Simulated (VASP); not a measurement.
# Lu2C (R-3m) in VASP: a series of runs

Runs on Lu2C. Level: PBEsol. Tasks: single point.

All numbers are computed with VASP 6.6.1; they aren't measurements. Logs are shortened: lines on timing, memory, paths and dates and some standing lists are left out, and cuts for length are marked.

## Step 1: The cell of the first run

It takes space group R-3m (No. 166, trigonal). Conventional cell: a = 3.374 Å, b = 3.374 Å, c = 16.909 Å, α = 90.00°, β = 90.00°, γ = 120.00°. Within 3.2 Å of Lu (site symmetry 3m) lie 3 C at 2.32 Å and 3 Lu at 3.18 Å. C (site symmetry -3m) has 6 Lu at 2.32 Å within 3.1 Å.

## Step 2: Single point, PBEsol

Input file INCAR:

```
SYSTEM = Lu2C
ALGO = Normal
EDIFF = 1E-6
ENCUT = 520
GGA = PS
ISIF = 2
ISMEAR = 0
LASPH = .True.
LCHARG = .False.
LREAL = .False.
LWAVE = .False.
NBANDS = 34
NELM = 80
PREC = Accurate
SIGMA = 0.05
```

Input file KPOINTS:

```
k-points
0
Gamma
  10 10 10
  0 0 0
```

Input file POSCAR:

```
Lu2C
1.0
    1.6869542237      0.9739634849      5.6362190362
   -1.6869542237      0.9739634849      5.6362190362
    0.0000000000     -1.9479269699      5.6362190362
Lu C
2 1
Direct
    0.2408270000      0.2408270000      0.2408270000
    0.7591730000      0.7591730000      0.7591730000
    0.5000000000      0.5000000000      0.5000000000
```

Potentials or basis: VASP PAW PBE potentials, release 64 (Lu, C).

On the command line:

```
$ cat potpaw_PBE.64/Lu/POTCAR potpaw_PBE.64/C/POTCAR > POTCAR
$ mpirun -np 1 vasp_std > vasp.out
```

OUTCAR:

```text
SYSTEM = Lu2C
   EDIFF = 1E-6
   ENCUT = 520
   GGA = PS
   ISIF = 2
   ISMEAR = 0
   LASPH = .True.
   LREAL = .False.
   NELM = 80
   PREC = Accurate

 ion  position               nearest neighbor table
   1  0.241  0.241  0.241-   3 2.32   3 2.32   3 2.32   2 3.18   2 3.18   2 3.18   2 3.69   2 3.69
                             2 3.69
   2  0.759  0.759  0.759-   3 2.32   3 2.32   3 2.32   1 3.18   1 3.18   1 3.18   1 3.69   1 3.69
                             1 3.69
   3  0.500  0.500  0.500-   1 2.32   1 2.32   2 2.32   2 2.32   1 2.32   2 2.32

  LATTYP: Found a trigonal (rhomboedric) cell.
 ALAT       =     5.9633366874
 COS(alpha) =     0.8399491675

  Lattice vectors:

 A1 = (   1.6869542237,   0.9739634849,   5.6362190362)
 A2 = (  -1.6869542237,   0.9739634849,   5.6362190362)
 A3 = (   0.0000000000,  -1.9479269699,   5.6362190362)

Analysis of symmetry for initial positions (statically):
=====================================================================
 Subroutine PRICEL returns:
 Original cell was already a primitive cell.

 Routine SETGRP: Setting up the symmetry group for a
 trigonal (rhombohedral) supercell.

 Subroutine GETGRP returns: Found 12 space group operations
 (whereof 12 operations were pure point group operations)
 out of a pool of 12 trial point group operations.

The static configuration has the point symmetry D_3d.

Analysis of symmetry for dynamics (positions and initial velocities):
=====================================================================
 Subroutine PRICEL returns:
 Original cell was already a primitive cell.

 Routine SETGRP: Setting up the symmetry group for a
 trigonal (rhombohedral) supercell.

 Subroutine GETGRP returns: Found 12 space group operations
 (whereof 12 operations were pure point group operations)
 out of a pool of 12 trial point group operations.

The dynamic configuration has the point symmetry D_3d.

 Subroutine INISYM returns: Found 12 space group operations
 (whereof 12 operations are pure point group operations),
 and found     1 'primitive' translations

----------------------------------------------------------------------------------------

                                     Primitive cell

  volume of cell :      55.5629

  direct lattice vectors                    reciprocal lattice vectors
     1.686954224  0.973963485  5.636219036     0.296392156  0.171122090  0.059141302
    -1.686954224  0.973963485  5.636219036    -0.296392156  0.171122090  0.059141302
     0.000000000 -1.947926970  5.636219036     0.000000000 -0.342244179  0.059141302

  length of vectors
     5.963336687  5.963336687  5.963336692     0.347316532  0.347316532  0.347316530

  position of ions in fractional coordinates (direct lattice)
     0.240827000  0.240827000  0.240827000
     0.759173000  0.759173000  0.759173000
     0.500000000  0.500000000  0.500000000

  ion indices of the primitive-cell ions
   primitive index   ion index
                 1           1
                 2           2
                 3           3

----------------------------------------------------------------------------------------

 KPOINTS: k-points

Automatic generation of k-mesh.
 Grid dimensions read from file:
 generate k-points for:   10   10   10

 Generating k-lattice:

  Cartesian coordinates                     Fractional coordinates (reciprocal lattice)
     0.029639216  0.017112209  0.005914130     0.100000000  0.000000000  0.000000000
    -0.029639216  0.017112209  0.005914130     0.000000000  0.100000000  0.000000000
     0.000000000 -0.034224418  0.005914130     0.000000000  0.000000000  0.100000000

  Length of vectors
     0.034731653  0.034731653  0.034731653

  Shift w.r.t. Gamma in fractional coordinates (k-lattice)
     0.000000000  0.000000000  0.000000000

 Subroutine IBZKPT returns following result:
 ===========================================

 Found    116 irreducible k-points:

 Following reciprocal coordinates:
            Coordinates               Weight
  0.000000  0.000000  0.000000      1.000000
  0.100000  0.000000  0.000000      6.000000
  0.200000  0.000000  0.000000      6.000000
  0.300000 -0.000000  0.000000      6.000000
  0.400000 -0.000000  0.000000      6.000000
  0.500000  0.000000  0.000000      3.000000
[... 16 lines left out ...]
  0.300000  0.300000  0.000000      6.000000
  0.400000  0.300000  0.000000     12.000000
 [... further k-points ...]
   k-points           NKPTS =    116   k-points in BZ     NKDIM =    116   number of bands    NBANDS=     34
   number of dos      NEDOS =    301   number of ions     NIONS =      3
   total plane-waves  NPLWV = 110592
   dimension x,y,z NGX =    48 NGY =   48 NGZ =   48
   dimension x,y,z NGXF=    96 NGYF=   96 NGZF=   96
   ions per type =               2   1
   NGX,Y,Z   is equivalent  to a cutoff of  13.38, 13.38, 13.38 a.u.
   NGXF,Y,Z  is equivalent  to a cutoff of  26.76, 26.76, 26.76 a.u.
 SYSTEM =  Lu2C
   PREC   = accura    normal or accurate (medium, high low for compatibility)
   ISTART =      0    job   : 0-new  1-cont  2-samecut
   ICHARG =      2    charge: 1-file 2-atom 10-const
   ISPIN  =      1    spin polarized calculation?
   LNONCOLLINEAR =      F non collinear calculations
   LSORBIT =      F    spin-orbit coupling
   LASPH  =      T    aspherical Exc in radial PAW
   ENCUT  =  520.0 eV  38.22 Ry    6.18 a.u.  11.09 11.09 11.09*2*pi/ulx,y,z
   NELM   =     80;   NELMIN=  2; NELMDL= -5     # of ELM steps
   EDIFF  = 0.1E-05   stopping-criterion for ELM
   LREAL  =      F    real-space projection
   EDIFFG = 0.1E-04   stopping-criterion for IOM
   NSW    =      0    number of steps for IOM
   IBRION =     -1    ionic relax: 0-MD 1-quasi-New 2-CG
   NFREE  =      0    steps in history (QN), initial steepest desc. (CG)
   ISIF   =      2    stress and relaxation
   ISYM   =      2    0-nonsym 1-usesym 2-fastsym
   POTIM  = 0.5000    time-step for ionic-motion
   TEBEG  =    0.0;   TEEND  =   0.0 temperature during run
   PSTRESS=    0.0 pullay stress
   NELECT =      54.0000    total number of electrons
   NUPDOWN=      -1.0000    fix difference up-down
   EMIN   =  10.00;   EMAX   =-10.00  energy-range for DOS
   EFERMI =   0.00;   METHOD = LEGACY
   ISMEAR =     0;   SIGMA  =   0.05  broadening in eV -4-tet -1-fermi 0-gaus
   EFERMI_NEDOS =   21; number of points for ismear=-14 and -15
   IALGO  =     38    algorithm
   IMIX   =      4    mixing-type and parameters
     AMIX     =   0.40;   BMIX     =  1.00
     AMIX_MAG =   1.60;   BMIX_MAG =  1.00
  volume/ion in A,a.u.               =      18.52       124.99
  Fermi-wavevector in a.u.,A,eV,Ry     =   1.621602  3.064384 35.777805  2.629594
  Thomas-Fermi vector in A             =   2.715352
   LORBIT       =      0    0 simple, 1 ext, 2 COOP (PROOUT), +10 PAW based schemes
   GGA     = PS    functional components
   LHFCALC =     F    Hartree Fock is set to
   AEXX    =    0.0000 exact exchange contribution
   IVDW    =     0    specifies the selected vdW correction
   LEPSILON=     F    determine dielectric tensor
   LRPA    =     F    only Hartree local field effects (RPA)
 non-spin polarized calculation
 Gauss-broadening in eV      SIGMA  =   0.05
  energy-cutoff  :      520.00
  volume of cell :       55.56
 maximum number of plane-waves:      1524
 NGX is ok and might be reduce to    48
   NGX = 23   NGY = 23   NGZ = 23

 number of electron      54.0000006 magnetization

 Free energy of the ion-electron system (eV)
  ---------------------------------------------------
  ext. energy  EPLUGINS =         0.00000000
  ---------------------------------------------------
  free energy    TOTEN  =       -20.50887477 eV

  energy without entropy =      -20.50478943  energy(sigma->0) =      -20.50683210

 E-fermi :   2.8037     XC(G=0): -11.6410

 val. band max:        2.8010266291   @ k =   0.4000   0.4000   0.0000
 cond. band min:       2.8066712716   @ k =  -0.4000   0.4000   0.0000
 fundamental gap:      0.0056446424
 Fermi energy:         2.8036677505

 k-point     1 :       0.0000    0.0000    0.0000
  band No.  band energies     occupation
      1     -52.3621      2.00000
      2     -52.3069      2.00000
      3     -23.5262      2.00000
      4     -22.8890      2.00000
      5     -22.8890      2.00000
      6     -22.7957      2.00000
[... 26 lines left out ...]
     33       8.0823      0.00000
     34       9.0915      0.00000

 k-point     2 :       0.1000    0.0000    0.0000
  band No.  band energies     occupation
      1     -52.3580      2.00000
      2     -52.3053      2.00000
      3     -23.5057      2.00000
      4     -22.9515      2.00000
      5     -22.9055      2.00000
      6     -22.8477      2.00000
[... 26 lines left out ...]
     33       8.4565      0.00000
     34       9.2939      0.00000

 k-point     3 :       0.2000    0.0000    0.0000
  band No.  band energies     occupation
      1     -52.3469      2.00000
      2     -52.3015      2.00000
      3     -23.4545      2.00000
      4     -23.1017      2.00000
      5     -22.9737      2.00000
      6     -22.9471      2.00000
[... 26 lines left out ...]
     33       8.1991      0.00000
     34       9.4536      0.00000

 k-point     4 :       0.3000   -0.0000    0.0000
  band No.  band energies     occupation
      1     -52.3323      2.00000
      2     -52.2978      2.00000
      3     -23.4183      2.00000
      4     -23.2686      2.00000
      5     -23.0902      2.00000
      6     -22.9963      2.00000
[... 26 lines left out ...]
     33       8.7764      0.00000
     34       9.3216      0.00000

 k-point     5 :       0.4000   -0.0000    0.0000
  band No.  band energies     occupation
      1     -52.3185      2.00000
      2     -52.2967      2.00000
      3     -23.4729      2.00000
      4     -23.3713      2.00000
      5     -23.0972      2.00000
      6     -23.0348      2.00000
[... 621 lines left out ...]
 k-point    22 :      -0.2000    0.2000    0.0000
  band No.  band energies     occupation
      1     -52.3256      2.00000
      2     -52.2959      2.00000
      3     -23.4144      2.00000
      4     -23.2672      2.00000
      5     -23.1928      2.00000
      6     -22.9881      2.00000
[... 26 lines left out ...]
     33       8.7902      0.00000
     34      10.4927      0.00000

 k-point    23 :       0.3000    0.3000    0.0000
  band No.  band energies     occupation
      1     -52.3320      2.00000
      2     -52.2981      2.00000
      3     -23.4357      2.00000
      4     -23.3080      2.00000
      5     -23.0484      2.00000
      6     -23.0131      2.00000
[... 26 lines left out ...]
     33       8.3538      0.00000
     34       9.1870      0.00000

 k-point    24 :       0.4000    0.3000    0.0000
  band No.  band energies     occupation
      1     -52.3233      2.00000
      2     -52.2965      2.00000
      3     -23.4580      2.00000
      4     -23.3700      2.00000
      5     -23.0996      2.00000
      6     -23.0181      2.00000
[... 26 lines left out ...]
     33       9.4003      0.00000
     34       9.6168      0.00000

 [... further k-points ...]

------------------------ aborting loop because EDIFF is reached ----------------------------------------

  FORCE on cell =-STRESS in cart. coord.  units (eV):
  Direction    XX          YY          ZZ          XY          YZ          ZX
  --------------------------------------------------------------------------------------
  -------------------------------------------------------------------------------------
  Total        3.0454624      3.0454625      3.7281358      0.0000000     -0.0000000      0.0000000
  in kB       87.8170292     87.8170309    107.5021676      0.0000000     -0.0000000      0.0000000
  external PRESSURE =      94.3787426 kB  Pullay stress =       0.0000000 kB

 VOLUME and BASIS-vectors are now :
 -----------------------------------------------------------------------------
  energy-cutoff  :      520.00
  volume of cell :       55.56
      direct lattice vectors                 reciprocal lattice vectors
     1.686954224  0.973963485  5.636219036     0.296392156  0.171122090  0.059141302
    -1.686954224  0.973963485  5.636219036    -0.296392156  0.171122090  0.059141302
     0.000000000 -1.947926970  5.636219036     0.000000000 -0.342244179  0.059141302

 POSITION                                       TOTAL-FORCE (eV/Angst)
 -----------------------------------------------------------------------------------
      0.00000     -0.00000      4.07206         0.000000     -0.000000      1.051053
      0.00000     -0.00000     12.83660         0.000000      0.000000     -1.051053
      0.00000     -0.00000      8.45433         0.000000      0.000000      0.000000
 -----------------------------------------------------------------------------------
    total drift:                                0.000000      0.000000     -0.000000

  FREE ENERGIE OF THE ION-ELECTRON SYSTEM (eV)
  ---------------------------------------------------
  free  energy   TOTEN  =       -20.5088747700 eV

  energy  without entropy=      -20.5047894257  energy(sigma->0) =      -20.50683210
```

It took 14 min on 1 thread of Oxide Virtual Turin-like, shared host; peak memory 0.43 GiB.

Results:

- Free energy: -20.5089 eV
- Pressure: 9.4 GPa
- Largest force: 1.051 eV/Å
- Band gap on the k mesh: zero (bands 27 and 28 overlap by 0.39 eV)

Forces on the atoms (eV/Å):
```
Lu   0.000  0.000  1.051
Lu   0.000  0.000 -1.051
C    0.000  0.000  0.000
```

Caveat: the cell stands under pressure; the PAW data sets were made with another functional, which shifts forces and pressure a little; spin-orbit coupling is left out, which moves the levels of the heavy elements.

(Part 1 of 2 ends here.)
